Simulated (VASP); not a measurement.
# YHg2 (P6/mmm) in VASP: further runs, part 2 of 2

VASP 6.6.1. Earlier steps stand in the parts before.

## (4) Electric field gradients, PBEsol (24.16 Å³/atom)

This run uses another cell than the first one, of 24.16 Å³/atom.

Contents of INCAR:

```
PREC = Accurate ; ENCUT = 520
EDIFF = 1E-8 ; ISMEAR = -1
SIGMA = 0.03 ; LREAL = False
LASPH = True ; NELM = 60
ALGO = Normal ; ISIF = 2
LWAVE = False ; LCHARG = False
GGA = PS ; LEFG = True
NBANDS = 24
```

Contents of KPOINTS:

```
Automatic mesh
0
Gamma
  10 10 12
```

Contents of POSCAR:

```
YHg2
1.0
    4.8337847434      0.0000000000      0.0000000000
   -2.4168923717      4.1861803842      0.0000000000
    0.0000000000      0.0000000000      3.5825316519
Y Hg
1 2
Direct
    0.0000000000      0.0000000000      0.0000000000
    0.3333333333      0.6666666667      0.5000000000
    0.6666666667      0.3333333333      0.5000000000
```

Potentials or basis: VASP PAW PBE potentials, release 64 (Y_sv, Hg).

The run is started by

```bash
$ cat potpaw_PBE.64/Y_sv/POTCAR potpaw_PBE.64/Hg/POTCAR > POTCAR
$ mpirun -np 1 vasp_std > vasp.out
```

OUTCAR:

```text
PREC = Accurate
   ENCUT = 520
   EDIFF = 1E-8
   ISMEAR = -1
   LREAL = False
   LASPH = True
   NELM = 60
   ISIF = 2
   GGA = PS

 ion  position               nearest neighbor table
   1  0.000  0.000  0.000-   2 3.32   3 3.32   2 3.32   3 3.32   2 3.32   2 3.32   3 3.32   3 3.32
                             3 3.32   3 3.32   2 3.32   2 3.32
   2  0.333  0.667  0.500-   3 2.79   3 2.79   3 2.79   1 3.32   1 3.32   1 3.32   1 3.32   1 3.32
                             1 3.32
   3  0.667  0.333  0.500-   2 2.79   2 2.79   2 2.79   1 3.32   1 3.32   1 3.32   1 3.32   1 3.32
                             1 3.32

  LATTYP: Found a hexagonal cell.
 ALAT       =     4.8337847434
 C/A-ratio  =     0.7411442259

  Lattice vectors:

 A1 = (   4.8337847434,   0.0000000000,   0.0000000000)
 A2 = (  -2.4168923717,   4.1861803842,   0.0000000000)
 A3 = (   0.0000000000,   0.0000000000,   3.5825316519)

Analysis of symmetry for initial positions (statically):
=====================================================================
 Subroutine PRICEL returns:
 Original cell was already a primitive cell.

 Routine SETGRP: Setting up the symmetry group for a
 hexagonal supercell.

 Subroutine GETGRP returns: Found 24 space group operations
 (whereof 24 operations were pure point group operations)
 out of a pool of 24 trial point group operations.

The static configuration has the point symmetry D_6h.

Analysis of symmetry for dynamics (positions and initial velocities):
=====================================================================
 Subroutine PRICEL returns:
 Original cell was already a primitive cell.

 Routine SETGRP: Setting up the symmetry group for a
 hexagonal supercell.

 Subroutine GETGRP returns: Found 24 space group operations
 (whereof 24 operations were pure point group operations)
 out of a pool of 24 trial point group operations.

The dynamic configuration has the point symmetry D_6h.

 Subroutine INISYM returns: Found 24 space group operations
 (whereof 24 operations are pure point group operations),
 and found     1 'primitive' translations

----------------------------------------------------------------------------------------

                                     Primitive cell

  volume of cell :      72.4929

  direct lattice vectors                    reciprocal lattice vectors
     4.833784743  0.000000000  0.000000000     0.206877230  0.119440625  0.000000000
    -2.416892372  4.186180384  0.000000000     0.000000000  0.238881249  0.000000000
     0.000000000  0.000000000  3.582531652     0.000000000  0.000000000  0.279132216

  length of vectors
     4.833784743  4.833784743  3.582531652     0.238881249  0.238881249  0.279132216

  position of ions in fractional coordinates (direct lattice)
     0.000000000  0.000000000  0.000000000
     0.333333333  0.666666667  0.500000000
     0.666666667  0.333333333  0.500000000

  ion indices of the primitive-cell ions
   primitive index   ion index
                 1           1
                 2           2
[... 82 lines left out ...]
   TEBEG  =    0.0;   TEEND  =   0.0 temperature during run
   PSTRESS=    0.0 pullay stress
   NELECT =      35.0000    total number of electrons
   NUPDOWN=      -1.0000    fix difference up-down
   EMIN   =  10.00;   EMAX   =-10.00  energy-range for DOS
   EFERMI =   0.00;   METHOD = LEGACY
   ISMEAR =    -1;   SIGMA  =   0.03  broadening in eV -4-tet -1-fermi 0-gaus
   EFERMI_NEDOS =   21; number of points for ismear=-14 and -15
   IALGO  =     38    algorithm
   IMIX   =      4    mixing-type and parameters
     AMIX     =   0.40;   BMIX     =  1.00
     AMIX_MAG =   1.60;   BMIX_MAG =  1.00
  volume/ion in A,a.u.               =      24.16       163.07
  Fermi-wavevector in a.u.,A,eV,Ry     =   1.284298  2.426971 22.441734  1.649421
  Thomas-Fermi vector in A             =   2.416500
   LORBIT       =      0    0 simple, 1 ext, 2 COOP (PROOUT), +10 PAW based schemes
   GGA     = PS    functional components
   LHFCALC =     F    Hartree Fock is set to
   AEXX    =    0.0000 exact exchange contribution
   IVDW    =     0    specifies the selected vdW correction
   LEPSILON=     F    determine dielectric tensor
   LRPA    =     F    only Hartree local field effects (RPA)
 non-spin polarized calculation
  energy-cutoff  :      520.00
  volume of cell :       72.49
 maximum number of plane-waves:      1975
 NGX is ok and might be reduce to    36
   NGX = 17   NGY = 17   NGZ = 13

 number of electron      35.0000001 magnetization

 Free energy of the ion-electron system (eV)
  ---------------------------------------------------
  ext. energy  EPLUGINS =         0.00000000
  ---------------------------------------------------
  free energy    TOTEN  =        -9.53544791 eV

  energy without entropy =       -9.52971912  energy(sigma->0) =       -9.53258351

 E-fermi :   3.7016     XC(G=0): -10.8974

 val. band max:        3.6987029038   @ k =   0.4000   0.1000   0.3333
 cond. band min:       3.7038962724   @ k =   0.2000  -0.0000   0.0833
 fundamental gap:      0.0051933686
 Fermi energy:         3.7016455520

 k-point     1 :       0.0000    0.0000    0.0000
  band No.  band energies     occupation
      1     -39.6034      2.00000
      2     -19.5946      2.00000
      3     -19.5946      2.00000
      4     -19.4337      2.00000
      5      -5.3845      2.00000
      6      -4.2446      2.00000
[... 637 lines left out ...]
     23       8.5948      0.00000
     24      11.1261      0.00000

 [... further k-points ...]

------------------------ aborting loop because EDIFF is reached ----------------------------------------

  FORCE on cell =-STRESS in cart. coord.  units (eV):
  Direction    XX          YY          ZZ          XY          YZ          ZX
  --------------------------------------------------------------------------------------
  -------------------------------------------------------------------------------------
  Total       -0.7049576     -0.7049576     -1.6602858      0.0000000     -0.0000000      0.0000000
  in kB      -15.5803891    -15.5803891    -36.6942619      0.0000000     -0.0000000      0.0000000
  external PRESSURE =     -22.6183467 kB  Pullay stress =       0.0000000 kB

 VOLUME and BASIS-vectors are now :
 -----------------------------------------------------------------------------
  energy-cutoff  :      520.00
  volume of cell :       72.49
      direct lattice vectors                 reciprocal lattice vectors
     4.833784743  0.000000000  0.000000000     0.206877230  0.119440625  0.000000000
    -2.416892372  4.186180384  0.000000000     0.000000000  0.238881249  0.000000000
     0.000000000  0.000000000  3.582531652     0.000000000  0.000000000  0.279132216

 POSITION                                       TOTAL-FORCE (eV/Angst)
 -----------------------------------------------------------------------------------
      0.00000      0.00000      0.00000        -0.000000      0.000000     -0.000000
     -0.00000      2.79079      1.79127        -0.000000      0.000000      0.000000
      2.41689      1.39539      1.79127         0.000000      0.000000     -0.000000
 -----------------------------------------------------------------------------------
    total drift:                                0.000000     -0.000000     -0.000000

  FREE ENERGIE OF THE ION-ELECTRON SYSTEM (eV)
  ---------------------------------------------------
  free  energy   TOTEN  =        -9.5354479051 eV

  energy  without entropy=       -9.5297191192  energy(sigma->0) =       -9.53258351

 Electric field gradients (V/A^2)
---------------------------------------------------------------------
 ion       V_xx      V_yy      V_zz      V_xy      V_xz      V_yz
---------------------------------------------------------------------
   1       8.435     8.435   -16.870     0.000    -0.000    -0.000
   2    -167.078  -167.079   334.157    -0.000     0.000    -0.000
   3    -167.078  -167.079   334.157    -0.000     0.000    -0.000
---------------------------------------------------------------------

 Electric field gradients after diagonalization (V/A^2)
 (convention: |V_zz| > |V_xx| > |V_yy|)
----------------------------------------------------------------------
 ion       V_xx      V_yy      V_zz     asymmetry (V_yy - V_xx)/ V_zz
----------------------------------------------------------------------
   1       8.435     8.435   -16.870       0.000
   2    -167.079  -167.078   334.157       0.000
   3    -167.079  -167.078   334.157       0.000
----------------------------------------------------------------------

           NMR quadrupolar parameters

 Cq : quadrupolar parameter    Cq=e*Q*V_zz/h
 eta: asymmetry parameters     (V_yy - V_xx)/ V_zz
 Q  : nuclear electric quadrupole moment in mb (millibarn)
----------------------------------------------------------------------
 ion       Cq(MHz)       eta       Q (mb)
----------------------------------------------------------------------
   1      -0.041       0.000       1.000
   2       0.808       0.000       1.000
   3       0.808       0.000       1.000
----------------------------------------------------------------------
```

stdout:

```text
POSCAR found type information on POSCAR Y Hg
 POSCAR found :  2 types and       3 ions
 scaLAPACK will be used
 -----------------------------------------------------------------------------
|                                                                             |
|                                                                             |
|     You enforced a specific xc type in the INCAR file but a different       |
|     I HOPE YOU KNOW WHAT YOU ARE DOING!                                     |
|                                                                             |
 -----------------------------------------------------------------------------

 LDA part: xc-table for (Slater+PW92), standard interpolation
 POSCAR, INCAR and KPOINTS ok, starting setup
 FFT: planning ... GRIDC
 FFT: planning ... GRID_SOFT
 FFT: planning ... GRID
 WAVECAR not read
 entering main loop
ion   1

ion   2

ion   3
```

Wall time 93 s (1 thread of Intel Xeon Platinum 8488C (Sapphire Rapids), shared host); peak memory 0.3 GiB.

Results:

```yaml
Free_energy: -9.5354 eV
Pressure: -2.3 GPa
Band_gap_on_the_k_mesh: zero (an odd number of electrons rules out a gap without spin polarisation)
Largest_electric_field_gradient_by_atom: Y -16.9; Hg +334.2 V/Å²
```

Levels at points of the mesh, in eV from the Fermi level:
```csv
k point,band 14,band 15,band 16,band 17,band 18,band 19,band 20,band 21
"(0.00, 0.00, 0.00)",-6.74,-6.74,-0.78,-0.78,-0.07,0.54,3.11,3.11
"(0.50, 0.00, 0.00)",-6.47,-5.72,-5.35,-0.55,-0.39,1.64,2.03,2.06
"(0.00, 0.00, 0.50)",-6.31,-5.30,-3.49,1.04,1.04,2.19,2.19,2.68
"(0.50, 0.00, 0.50)",-6.24,-4.62,-3.22,-1.35,-0.82,-0.77,2.66,2.81
```

Electric field gradients, principal values (V/Å²):
```
atom     least    middle  greatest (by size)
 1 Y     8.435     8.435             -16.870
2 Hg  -167.078  -167.079             334.157
3 Hg  -167.078  -167.079             334.157
```

Caveat: without QUAD_EFG the Cq values of the log hold for a quadrupole moment of 1 mb, not for the nuclei; the PAW data sets were made with another functional, which shifts forces and pressure a little; spin-orbit coupling is left out, which moves the levels of the heavy elements.

## (5) Summary

| cell | gap on the mesh (eV) | pressure (GPa) |
| --- | --- | --- |
| a = 4.739, b = 4.739, c = 3.512 Å, angles 90.0, 90.0, 120.0°, 3 atoms | none | 2.6 |
| a = 4.787, b = 4.787, c = 3.548 Å, angles 90.0, 90.0, 120.0°, 3 atoms | none | 0.0 |
| a = 4.834, b = 4.834, c = 3.583 Å, angles 90.0, 90.0, 120.0°, 3 atoms | none | -2.3 |

Alike in all rows: task electric field gradients; level PBEsol; potentials or basis VASP PAW PBE potentials, release 64 (Y_sv, Hg); no spin polarisation; k mesh 10 × 10 × 12; cutoff (eV) 520; smearing fermi-dirac 0.03 eV.

Caveats: the PAW data sets were made with another functional, which shifts forces and pressure a little; spin-orbit coupling is left out, which moves the levels of the heavy elements.

Absolute energies hang on the potentials; compare differences alone.
